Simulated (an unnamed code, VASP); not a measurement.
# Cross-check of CuF2 between VASP and the unnamed code, part 2 of 3

Wanted: the spread between two codes on one cell, functional and k mesh.

VASP 6.6.1 and the unnamed code.

So far. Step 2 (VASP: single point, PBEsol): The run ends at a pressure of -1.37 GPa, with forces up to 0.23 eV/Å.

### Step 3. The unnamed code: single point, PBEsol

Level of this step: the unnamed code beside VASP: Kohn-Sham DFT, plane waves, PBEsol (unnamed code).

The unnamed code runs on its default PAW (the set named soft_2) files.

The same cell, functional, mesh and smearing now go to the unnamed code, which takes its cutoff from its data sets.

The input, input.yaml:

```yaml
crystal:
  lattice:
    - [3.32, 0.0, 0.0]
    - [0.0, 4.54, 0.0]
    - [-2.7868682953, 0.0, 4.5589330534]
  atoms:
    - { symbol: Cu, position: [0.0, 0.5, 0.5], spin: 0.72 }
    - { symbol: Cu, position: [0.0, 0.0, 0.0], spin: -0.72 }
    - { symbol: F, position: [0.256, 0.2, 0.8] }
    - { symbol: F, position: [0.744, 0.7, 0.7] }
    - { symbol: F, position: [0.744, 0.8, 0.2] }
    - { symbol: F, position: [0.256, 0.3, 0.3] }
hamiltonian:
  xc: pbesol
  pseudopotentials: { kind: paw }
magnetization:
  spin_polarized: true
kpoints:
  mp_grid: { grid: [8, 6, 6] }
scf:
  occupations: { method: gaussian, width: 0.03 }
  n_extra_bands: 7
output:
  forces: true
  stress: true
  eigenvalues: true
```

On the command line:

```console
dft run input.yaml --threads 4 --pin off --max-ram 9216MiB --backend cpu --events-out ev --progress --plain --runs-dir out
```

Numbers of over 12 decimals in the logs are rounded to 6 here.

The program printed:

```text
scf.n_extra_bands = 7 over 33 filled bands (N_el = 66.0): the run solves 40 bands
Engine: dft, aarch64-unknown-linux-gnu
Pseudopotentials: kind: paw
Pseudopotential: Cu, paw, valence charge 19, recommended cutoff 420 eV (normal), Cu.paw
Pseudopotential: F, paw, valence charge 7, recommended cutoff 420 eV (normal), F.paw
Functional definition: PBEsol
  exchange = pbesol_x
  correlation = pbesol_c
Crystal: 6 atoms, lattice volume = 68.716 Å³
Basis set: ecut = 420 eV, 1353 PW (Γ), exchange–correlation on 48×64×72 points (8 copies of the dense FFT grid, shifted against one another)
Bands: 40, of which v1, the nominal top of the filled ones, is band 33 counted from 1 (32 counted from 0)
Symmetry: 2 space group operations
Space group: P-1 (ITA 2), of the structure as read, at distance tolerance 4.1e-5 Å
Magnetic group: BNS 14.79 (UNI 86), of the structure as read, at distance tolerance 4.1e-5 Å
k-points: 148 of 288
Non-local potential: Cu, projectors of the file, l = 0: 3, l = 1: 2, l = 2: 3, l = 3: 1
Non-local potential: F, projectors of the file, l = 0: 2, l = 1: 2, l = 2: 1
PAW form: soft (Blöchl's): semilocal exchange-correlation on the pseudo side does not see the compensation charge
PAW frozen core: Cu, regenerated for the run's functional, and the local potential with it (the file was generated under x = pbe(κ = 0.804, μ = 0.219515), c = pbe(β = 0.066725))
PAW frozen core: F, regenerated for the run's functional, and the local potential with it (the file was generated under x = pbe(κ = 0.804, μ = 0.219515), c = pbe(β = 0.066725))
PAW one-centre angular grid: Cu, 590 points (default); XC on 64 Gauss nodes
PAW one-centre angular grid: F, 110 points (default); XC on 64 Gauss nodes
Initial density: superposition of atomic densities (chi_scale 0.1, normalization cell, long waves kept (reshape's long-wave potential 0.01 eV rms))
Starting moments: Σ|m| = 1.44 μB on 2 of 6 sites
Starting magnetic order: altermagnet, d-wave, bulk spin-momentum locking; spin-degenerate plane through Γ normal to [0 1 0] of the run's lattice
Initial wavefunctions: pseudopotential atomic-orbital guess
Functional: x = pbesol(κ = 0.804, μ = 0.123457), c = pbesol(β = 0.046)
SCF iter   1: F=—  HF=-16384.568124 eV  |F-HF|=—  |Δ(HF+E_count)|=         —  Δρ=1.47e-1 (↑1.47e-1 ↓1.47e-1)  dr2=3.75e1  dr2_m=2.00e0  M=0.000 μB ∫|m|=0.215 μB  β_m=0.30  ethr=3.10e-3  ⟨swp⟩=5.9  Hψ=44736  notcnv=0
preconditioner: auto → Kerker (q_TF=auto, 2.710 Å⁻¹)  [metal: Δε(μ)=0.004 eV  Ē_g=15.524 eV  σ=0.030 eV  W_gap=0.07  n_scr=22 (ndim 8)  ℏωp=31.7 eV  f_vac=0.126  D(μ)=6.35/eV (n_scr^D=74)]
spin=Collinear: Kerker preconditioning applied to the charge; magnetization (m = ρ↑ − ρ↓) channel mixes plain (no charge-response kernel on spin).
SCF iter   2: F=—  HF=-16377.045375 eV  |F-HF|=—  |Δ(HF+E_count)|=    7.52e0  Δρ=4.10e-2 (↑4.10e-2 ↓4.09e-2)  dr2=2.20e0  dr2_m=3.37e-1  M=0.000 μB ∫|m|=0.626 μB  β_m=0.30  ethr=3.10e-3  ⟨swp⟩=3.1  Hψ=26933  notcnv=0  defer=578
SCF iter   3: F=—  HF=-16376.515562 eV  |F-HF|=—  |Δ(HF+E_count)|=   5.30e-1  Δρ=2.31e-2 (↑2.31e-2 ↓2.31e-2)  dr2=6.55e-1  dr2_m=8.76e-2  M=-0.000 μB ∫|m|=0.773 μB  β_m=0.30  ethr=3.10e-3  ⟨swp⟩=2.1  Hψ=18341  notcnv=0  defer=580
SCF iter   4: F=—  HF=-16376.702422 eV  |F-HF|=—  |Δ(HF+E_count)|=   1.87e-1  Δρ=1.50e-2 (↑1.50e-2 ↓1.50e-2)  dr2=1.87e-1  dr2_m=4.40e-2  M=0.000 μB ∫|m|=0.977 μB  β_m=1.00  ethr=9.92e-4  ⟨swp⟩=3.0  Hψ=25229  notcnv=0  defer=584
SCF iter   5: F=—  HF=-16376.867609 eV  |F-HF|=—  |Δ(HF+E_count)|=   1.65e-1  Δρ=1.21e-2 (↑1.21e-2 ↓1.18e-2)  dr2=1.32e-1  dr2_m=3.23e-2  M=-0.001 μB ∫|m|=1.158 μB  β_m=1.00  ethr=2.84e-4  ⟨swp⟩=2.5  Hψ=22100  notcnv=0  defer=580
SCF iter   6: F=—  HF=-16376.879780 eV  |F-HF|=—  |Δ(HF+E_count)|=   1.22e-2  Δρ=7.50e-3 (↑6.31e-3 ↓7.50e-3)  dr2=4.60e-2  dr2_m=1.21e-2  M=0.004 μB ∫|m|=1.272 μB  β_m=1.00  ethr=1.99e-4  ⟨swp⟩=2.0  Hψ=12752  notcnv=0  defer=580
SCF iter   7: F=—  HF=-16376.889049 eV  |F-HF|=—  |Δ(HF+E_count)|=   9.27e-3  Δρ=5.56e-3 (↑5.56e-3 ↓1.35e-3)  dr2=1.66e-2  dr2_m=5.27e-3  M=-0.012 μB ∫|m|=1.345 μB  β_m=1.00  ethr=6.96e-5  ⟨swp⟩=2.4  Hψ=15451  notcnv=0  defer=580
SCF iter   8: F=—  HF=-16376.907481 eV  |F-HF|=—  |Δ(HF+E_count)|=   1.84e-2  Δρ=2.90e-3 (↑2.67e-3 ↓2.90e-3)  dr2=1.83e-3  dr2_m=3.89e-3  M=-0.000 μB ∫|m|=1.403 μB  β_m=0.30  ethr=2.51e-5  ⟨swp⟩=2.0  Hψ=15276  notcnv=0  defer=572
Mixer restart at iter 8: flushing history
spin-set hold released at iteration 8 (site moments contracting): the magnetisation degrees of freedom join the quasi-Newton model from the next iteration; the mixer history was flushed
SCF iter   9: F=—  HF=-16376.929154 eV  |F-HF|=—  |Δ(HF+E_count)|=   2.17e-2  Δρ=3.58e-3 (↑3.58e-3 ↓3.35e-3)  dr2=1.59e-3  dr2_m=6.80e-3  M=-0.001 μB ∫|m|=1.440 μB  β_m=0.41  ethr=2.78e-6  ⟨swp⟩=2.0  Hψ=21524  notcnv=0  defer=572
SCF iter  10: F=—  HF=-16376.960658 eV  |F-HF|=—  |Δ(HF+E_count)|=   3.15e-2  Δρ=4.21e-3 (↑1.59e-3 ↓4.21e-3)  dr2=1.26e-2  dr2_m=2.10e-3  M=0.001 μB ∫|m|=1.521 μB  β_m=0.54  ethr=2.41e-6  ⟨swp⟩=2.0  Hψ=22520  notcnv=0  defer=572
SCF iter  11: F=—  HF=-16376.961632 eV  |F-HF|=—  |Δ(HF+E_count)|=   9.75e-4  Δρ=3.46e-3 (↑3.46e-3 ↓2.00e-3)  dr2=1.31e-2  dr2_m=6.40e-4  M=-0.000 μB ∫|m|=1.561 μB  β_m=0.47  ethr=2.41e-6  ⟨swp⟩=2.3  Hψ=22769  notcnv=0  defer=572
SCF iter  12: F=—  HF=-16376.961039 eV  |F-HF|=—  |Δ(HF+E_count)|=   5.93e-4  Δρ=1.81e-3 (↑1.81e-3 ↓4.28e-4)  dr2=2.17e-3  dr2_m=3.42e-4  M=-0.000 μB ∫|m|=1.557 μB  β_m=0.47  ethr=2.41e-6  ⟨swp⟩=2.0  Hψ=23627  notcnv=0  defer=580
SCF iter  13: F=—  HF=-16376.960874 eV  |F-HF|=—  |Δ(HF+E_count)|=   1.65e-4  Δρ=6.57e-4 (↑6.57e-4 ↓1.12e-4)  dr2=2.12e-4  dr2_m=7.33e-5  M=-0.000 μB ∫|m|=1.553 μB  β_m=0.67  ethr=2.41e-6  ⟨swp⟩=2.0  Hψ=13750  notcnv=0  defer=580
SCF iter  14: F=—  HF=-16376.960878 eV  |F-HF|=—  |Δ(HF+E_count)|=   3.73e-6  Δρ=1.12e-4 (↑8.25e-5 ↓1.12e-4)  dr2=1.97e-5  dr2_m=8.01e-7  M=-0.000 μB ∫|m|=1.554 μB  β_m=0.77  ethr=3.21e-7  ⟨swp⟩=1.5  Hψ=12475  notcnv=0  defer=580
SCF iter  15: F=—  HF=-16376.960867 eV  |F-HF|=—  |Δ(HF+E_count)|=   1.10e-5  Δρ=3.40e-5 (↑3.40e-5 ↓2.42e-5)  dr2=2.09e-6  dr2_m=2.15e-7  M=0.000 μB ∫|m|=1.554 μB  β_m=0.89  ethr=2.98e-8  ⟨swp⟩=2.0  Hψ=13257  notcnv=0  defer=580
SCF iter  16: F=—  HF=-16376.960868 eV  |F-HF|=—  |Δ(HF+E_count)|=   1.38e-6  Δρ=2.30e-5 (↑2.30e-5 ↓1.75e-5)  dr2=1.10e-6  dr2_m=1.64e-8  M=0.000 μB ∫|m|=1.554 μB  β_m=0.94  ethr=3.17e-9  ⟨swp⟩=2.6  Hψ=17482  notcnv=0  defer=580
SCF iter  17: F=-16376.960869 eV  HF=-16376.960869 eV  |F-HF|=4.41e-9  |Δ(HF+E_count)|=   1.72e-7  Δρ=6.37e-6 (↑6.37e-6 ↓5.02e-6)  dr2=6.09e-8  dr2_m=1.41e-9  M=-0.000 μB ∫|m|=1.554 μB  ethr=1.52e-10  ⟨swp⟩=9.0  Hψ=55516  notcnv=0
SCF 1 converged in 17 iterations: F = -16376.960869 eV  dr2 = 6.09e-8
  greatest PAW one-centre occupation: 1.000 electrons in one spin orbital (limit 2), on the Cu atom at site 1 (counted from 0), in its partial waves of l = 0
SCF converged after 17 iterations
Magnetization: -0.0000 μB (33.0000 up, 33.0000 down)
Absolute magnetization: 1.5414 μB (∫|ρ↑−ρ↓|, with the PAW one-centre terms)
Spin contamination: 0.8026 ħ² per cell (⟨S²⟩ above its minimum at these occupations)
Per-site moments (μB) at R_I (Å): [(0.591142, 0.786599), (-0.591146, 0.786599), (0.000611136, 0.786599), (-0.000610261, 0.786599), (0.000611136, 0.786599), (-0.000610261, 0.786599)]
Free energy (F): -16376.960869 eV
Harris-Foulkes:  -16376.960869 eV  (|F-HF|=4.41e-9)
Internal energy: -16376.960867 eV  (E = F + TS)
E sigma→0 (E₀):  -16376.960868 eV
Entropy (-TS):   -0.000002 eV (-0.000 meV/atom)
Fermi energy:    6.227808 eV
--- Per-component energies (eV) ---
  E_band       = -1189.195889
  E_kinetic    = 1411.356341
  E_local      = -12630.143834  (includes V_loc(G=0)·N_el)
  E_nonlocal   = 1084.658871
  E_hartree    = 5365.483915
  E_xc         = -485.812573
  E_vxc        = -627.522497  (∫ρ·V_xc dr)
  E_paw        = -4026.250852  (= ΣΔE_a)
  E_vpaw       = -1158.514920  (= ΣTr[D̂ρ^β])
  E_aug_tail   = 0.008641  (compensation charges beyond the density's cutoff)
  E_ewald      = -7096.843550
  E_core_change = 0.582175  (= ΣΔE_core)
  E_smearing   = -0.000002  (= −TS)
  E_closure    = 0.000000  (closes the sum)
  Σ components = -16376.960869   (vs F -16376.960869, Δ=0.00e0)
--- Forces (eV/Å), atoms counted from 1 ---
  atom   1  Cu     0.00000000     0.00000000     0.00000000
  atom   2  Cu     0.00000000     0.00000000     0.00000000
  atom   3  F     -0.05096531     0.16549211    -0.16800136
  atom   4  F      0.05095598     0.16555898     0.16806615
  atom   5  F      0.05096531    -0.16549211     0.16800136
  atom   6  F     -0.05095598    -0.16555898    -0.16806615
  max |Σ_I F_I| component: 0.00e0 eV/Å
--- Stress (GPa, compression-positive) ---
        0.216223       0.000058       0.706553
        0.000033      -0.877183      -0.000031
        0.706538      -0.000028      -1.075235
  P = ⅓ Tr σ = -0.5787 GPa (-5.787 kbar)
--- Band table (eV; the first three rows and the last of 296) ---
  k-point 0 ↑: bands = [... 29 lower, 5.0085, 5.2658, 5.8290, 6.1654, 7.0300, 9.3531, 14.7022, 14.8275, ... 3 higher]
  k-point 1 ↑: bands = [... 29 lower, 5.0311, 5.2236, 5.7821, 6.1298, 6.9565, 9.7336, 14.2579, 14.8653, ... 3 higher]
  k-point 2 ↑: bands = [... 29 lower, 5.1127, 5.1934, 5.6730, 6.0303, 6.7782, 10.6963, 13.1760, 15.2863, ... 3 higher]
  k-point 147 ↓: bands = [... 29 lower, 4.9894, 5.0986, 5.2169, 6.1334, 6.8369, 14.6930, 14.7862, 15.3332, ... 3 higher]
```

Run time: 15 s. Hardware: 4 threads of Arm Neoverse V2, shared host; peak memory 0.77 GiB; 59 s of CPU time.

In the SCF lines HF is the Harris–Foulkes energy and dr2 the Hartree energy of the density residual, in eV; the loop may stop once dr2 is under the threshold and the program's other checks hold. Hψ counts applications of the Hamiltonian.

The run ends at a pressure of -0.58 GPa, with forces up to 0.24 eV/Å.

### Step 4. Comparison

Known differences besides the PAW data sets themselves: the data sets hold 66 valence electrons in the unnamed code (default PAW (the set named soft_2) files) and 50 in VASP; the cutoff is 420 eV in the unnamed code and 480 eV in VASP; the unnamed code makes its cores anew for this functional, VASP keeps those of its PBE data sets; site moments are counted in spheres of each program's own size. Total energies have different zeros and are not compared.

Compared:

| quantity | unnamed code | VASP | difference |
| --- | --- | --- | --- |
| pressure (GPa) | -0.58 | -1.37 | +0.79 |
| gap on the k mesh (eV) | 0.125 | 0.105 | +0.019 |
| moment on Cu1 (μB) | 0.59 | 0.58 | +0.01 |
| moment on Cu2 (μB) | -0.59 | -0.58 | -0.01 |

Forces (eV/Å; atoms numbered as in POSCAR):

| atom | unnamed code x, y, z | VASP x, y, z |
| --- | --- | --- |
| Cu1 | 0.000, 0.000, 0.000 | 0.000, 0.000, 0.000 |
| Cu2 | 0.000, 0.000, 0.000 | 0.000, 0.000, 0.000 |
| F3 | -0.051, 0.165, -0.168 | -0.004, 0.158, -0.160 |
| F4 | 0.051, 0.166, 0.168 | 0.004, 0.158, 0.160 |
| F5 | 0.051, -0.165, 0.168 | 0.004, -0.158, 0.160 |
| F6 | -0.051, -0.166, -0.168 | -0.004, -0.158, -0.160 |

The forces differ by 23 meV/Å r.m.s., which is 21.6 % of the r.m.s. force of 0.11 eV/Å (both taken over all components). The unnamed code's pressure holds a Pulay correction of 0.81 GPa; VASP's holds none.

### Step 5. Further runs

The difference is large enough to ask for its cause, so further runs change the set-up of one program at a time, as the table lists.

| run | r.m.s. force difference (meV/Å) |
| --- | --- |
| as above | 23 |
| cores kept as stored, as VASP does, whose cores stay as stored | 22 |
| unnamed code's larger PAW set (cutoff 1300 eV) | 23 |
| norm-conserving potentials (cutoff 1252 eV) | 11 |

Wall times of the further runs, in the table's order: the unnamed code 18 s, the unnamed code 62 s and the unnamed code 47 s, on 4 threads of Arm Neoverse V2, shared host.

### Step 6. VASP: single point, PBE

A single point gives forces, pressure and levels at one fixed geometry, so differences don't come from the geometry; what else differs is listed under the comparison.

The input, INCAR:

```
SYSTEM = CuF2
PREC = Accurate
ENCUT = 480
EDIFF = 1E-07
NELM = 200
ISMEAR = 0
SIGMA = 0.03
LREAL = .FALSE.
ALGO = Normal
GGA = PE
NBANDS = 34
ISPIN = 2
MAGMOM = 0.72 -0.72 0 0 0 0
LASPH = .TRUE.
LMAXMIX = 4
LORBIT = 11
LWAVE = .FALSE.
LCHARG = .FALSE.
KPAR = 8
```

The input, POSCAR:

```
CuF2
1.0
    3.3200000000      0.0000000000      0.0000000000
    0.0000000000      4.5400000000      0.0000000000
   -2.7868682953      0.0000000000      4.5589330534
Cu F
2 4
Direct
    0.0000000000      0.5000000000      0.5000000000
    0.0000000000      0.0000000000      0.0000000000
    0.2560000000      0.2000000000      0.8000000000
    0.7440000000      0.7000000000      0.7000000000
    0.7440000000      0.8000000000      0.2000000000
    0.2560000000      0.3000000000      0.3000000000
```

The input, KPOINTS:

```
Automatic mesh
0
Gamma
8 6 6
0 0 0
```

The projector-augmented-wave data sets are Cu and F (PBE family, release 64).

On the command line:

```console
mpirun -np 8 vasp_std
```

The program printed:

```text
[banner, memory and clock lines left out]
running    8 mpi-ranks, on    1 nodes
[...]
[... a notice as in an earlier step ...]

 LDA part: xc-table for (Slater+PW92), standard interpolation
 POSCAR, INCAR and KPOINTS ok, starting setup
[...]
entering main loop
       N       E                     dE             d eps       ncg     rms          rms(c)
DAV:   1     0.610972935604E+03    0.61097E+03   -0.23587E+04 14632   0.197E+03
DAV:   2     0.560871248752E+02   -0.55489E+03   -0.50879E+03 15032   0.478E+02
DAV:   3    -0.259480718282E+02   -0.82035E+02   -0.78874E+02 16200   0.203E+02
DAV:   4    -0.293554320012E+02   -0.34074E+01   -0.33817E+01 19236   0.451E+01
[...]
DAV:  15    -0.237316126111E+02   -0.79669E-05   -0.43096E-05 20254   0.737E-02    0.117E-02
DAV:  16    -0.237316125491E+02    0.62020E-07   -0.28930E-06 22758   0.468E-02    0.446E-03
DAV:  17    -0.237316125686E+02   -0.19522E-07   -0.46547E-07 13242   0.132E-02
   1 F= -.23731613E+02 E0= -.23731613E+02  d E =-.163709E-10  mag=    -0.0000
```

From OUTCAR (step 6):

```text
  Total        2.4413792      1.8650864      1.7968338      0.0000000      0.0000000     -0.2741313
  in kB       56.9231165     43.4862932     41.8949185      0.0000000      0.0000000     -6.3916365
  external PRESSURE =      47.4347760 kB  Pullay stress =       0.0000000 kB

 POSITION                                       TOTAL-FORCE (eV/Angst)
 -----------------------------------------------------------------------------------
     -1.39343      2.27000      2.27947         0.000000      0.000000      0.000000
      0.00000      0.00000      0.00000         0.000000      0.000000      0.000000
     -1.37957      0.90800      3.64715         0.103925      0.159966     -0.160374
      0.51927      3.17800      3.19125        -0.103925      0.159966      0.160374
      1.91271      3.63200      0.91179        -0.103925     -0.159966      0.160374
      0.01386      1.36200      1.36768         0.103925     -0.159966     -0.160374
 -----------------------------------------------------------------------------------
    total drift:                                0.000000      0.000000     -0.000000

  FREE ENERGIE OF THE ION-ELECTRON SYSTEM (eV)
  ---------------------------------------------------
  free  energy   TOTEN  =       -23.7316125686 eV

  energy  without entropy=      -23.7316125686  energy(sigma->0) =      -23.73161257

 magnetization (x)
# of ion       s       p       d       tot
------------------------------------------
    1       -0.004  -0.004   0.622   0.614
    2        0.004   0.004  -0.622  -0.614
    3        0.000   0.000   0.000   0.001
    4       -0.000  -0.000   0.000  -0.001
    5        0.000   0.000   0.000   0.001
    6       -0.000  -0.000   0.000  -0.001
--------------------------------------------------
tot          0.000   0.000   0.000   0.000

[... 2 parts as in an earlier step ...]

[... 1 further part left out ...]
[key lines of the parts left out:]
E-fermi :   1.7304
```

The run ends at a pressure of 4.74 GPa, with forces up to 0.25 eV/Å.

### Step 7. The unnamed code: single point, PBE

The same cell, functional, mesh and smearing now go to the unnamed code, which takes its cutoff from its data sets.

input.yaml, as its differences from that of step 3:

```diff
@@ -13,3 +13,3 @@
 hamiltonian:
-  xc: pbesol
+  xc: pbe
   pseudopotentials: { kind: paw }
```

On the command line:

```console
dft run input.yaml --threads 4 --pin off --max-ram 9216MiB --backend cpu --events-out ev --progress --plain --runs-dir out
```

The program printed:

```text
[...]
Crystal: 6 atoms, lattice volume = 68.716 Å³
Basis set: ecut = 420 eV, 1353 PW (Γ), exchange–correlation on 48×64×72 points (8 copies of the dense FFT grid, shifted against one another)
Bands: 40, of which v1, the nominal top of the filled ones, is band 33 counted from 1 (32 counted from 0)
Symmetry: 2 space group operations
[...]
k-point 1 ↑: bands = [... 29 lower, 5.1574, 5.3091, 5.8814, 6.2534, 7.1703, 10.0065, 14.5534, 15.1875, ... 3 higher]
  k-point 2 ↑: bands = [... 29 lower, 5.2175, 5.2908, 5.7738, 6.1572, 7.0085, 10.9639, 13.4524, 15.5998, ... 3 higher]
  k-point 147 ↓: bands = [... 29 lower, 5.0832, 5.1952, 5.3361, 6.2383, 7.0579, 14.9301, 15.0355, 15.6463, ... 3 higher]
[key lines of the parts left out:]
SCF converged after 15 iterations
Magnetization: 0.0000 μB (33.0000 up, 33.0000 down)
Free energy (F): -16481.689886 eV
Fermi energy:    6.418643 eV
P = ⅓ Tr σ = 5.4752 GPa (54.752 kbar)
```

The job ended after 15 s (4 threads; peak memory 0.77 GiB).

The run ends at a pressure of 5.48 GPa, with forces up to 0.24 eV/Å.

### Step 8. Comparison

The two programs side by side:

| quantity | unnamed code | VASP | difference |
| --- | --- | --- | --- |
| pressure (GPa) | 5.48 | 4.74 | +0.73 |
| gap on the k mesh (eV) | 0.259 | 0.238 | +0.021 |
| moment on Cu1 (μB) | 0.62 | 0.61 | +0.01 |
| moment on Cu2 (μB) | -0.62 | -0.61 | -0.01 |

Forces (eV/Å; atoms numbered as in POSCAR):

| atom | unnamed code x, y, z | VASP x, y, z |
| --- | --- | --- |
| Cu1 | 0.000, 0.000, 0.000 | 0.000, 0.000, 0.000 |
| Cu2 | 0.000, 0.000, 0.000 | 0.000, 0.000, 0.000 |
| F3 | 0.055, 0.168, -0.169 | 0.104, 0.160, -0.160 |
| F4 | -0.055, 0.168, 0.169 | -0.104, 0.160, 0.160 |
| F5 | -0.055, -0.168, 0.169 | -0.104, -0.160, 0.160 |
| F6 | 0.055, -0.168, -0.169 | 0.104, -0.160, -0.160 |

The forces differ by 24 meV/Å r.m.s., which is 20.2 % of the r.m.s. force of 0.12 eV/Å (both taken over all components). The unnamed code's pressure holds a Pulay correction of 0.76 GPa; VASP's holds none.

### Step 9. Looking for the cause

The difference is large enough to ask for its cause, so further runs change the set-up of one program at a time, as the table lists.

| run | r.m.s. force difference (meV/Å) |
| --- | --- |
| as above | 24 |
| unnamed code's larger PAW set (cutoff 1300 eV) | 23 |
| norm-conserving potentials (cutoff 1320 eV) | 6.0 |

Wall times of the further runs, in the table's order: the unnamed code 65 s and the unnamed code 60 s, on 4 threads of Arm Neoverse V2, shared host.

### Step 10. The unnamed code: single point, PBEsol, DFT+U, spin-orbit coupling

A single point gives forces, pressure and levels at one fixed geometry, so differences don't come from the geometry; what else differs is listed under the comparison.

The input, input.yaml:

```yaml
crystal:
  lattice:
    - [3.32, 0.0, 0.0]
    - [0.0, 4.54, 0.0]
    - [-2.7868682953, 0.0, 4.5589330534]
  atoms:
    - { symbol: Cu, position: [0.0, 0.5, 0.5], spin: 0.72, spin_axis: [0.0, 0.0, 0.72] }
    - { symbol: Cu, position: [0.0, 0.0, 0.0], spin: 0.72, spin_axis: [0.0, 0.0, -0.72] }
    - { symbol: F, position: [0.256, 0.2, 0.8] }
    - { symbol: F, position: [0.744, 0.7, 0.7] }
    - { symbol: F, position: [0.744, 0.8, 0.2] }
    - { symbol: F, position: [0.256, 0.3, 0.3] }
hamiltonian:
  xc: pbesol
  pseudopotentials: { kind: paw_fr }
  hubbard: { sites: [{ species: Cu, l: d, u_eff: 4.0 }] }
magnetization:
  noncollinear: true
  spin_orbit: true
kpoints:
  mp_grid: { grid: [6, 4, 4] }
scf:
  occupations: { method: gaussian, width: 0.03 }
  n_extra_bands: 10
output:
  forces: true
  stress: true
  eigenvalues: true
```

The program printed:

```text
[...]
k-point 1: bands = [... 62 lower, 4.4932, 4.5156, 4.8131, 4.8149, 7.2641, 7.2649, 10.1171, 10.1229, ... 6 higher]
  k-point 2: bands = [... 62 lower, 4.4304, 4.4304, 4.6223, 4.6223, 7.1788, 7.1788, 11.8729, 11.8729, ... 6 higher]
  k-point 41: bands = [... 62 lower, 3.8711, 3.9118, 4.9746, 4.9816, 7.1967, 7.2327, 14.6575, 14.6682, ... 6 higher]
Occupation matrices written to <dir>
[key lines of the parts left out:]
SCF converged after 39 iterations
Magnetization: |M| = 0.0908 μB,  M = (+0.0000, -0.0908, -0.0000) μB
Free energy (F): -16376.537900 eV
Fermi energy:    5.912974 eV
P = ⅓ Tr σ = 0.1530 GPa (1.530 kbar)
```

The job ended after 97 s (4 threads; peak memory 1.1 GiB).

The run ends at a pressure of 0.15 GPa, with forces up to 0.19 eV/Å.

(Continued in part 3 of 3.)

[Lines on the potential files, build, host, timing and source positions are cut from VASP's logs without a mark.]

[Logs are printed without paths, hosts, clocks, repeated set-up lines and the standing remarks that a program may print on its own settings, such as how far it seeks lower states.]

[Hosts, paths, dates, database ids (printed as entryN), source tags and the programs' standing remarks are cut or masked in the printed files.]
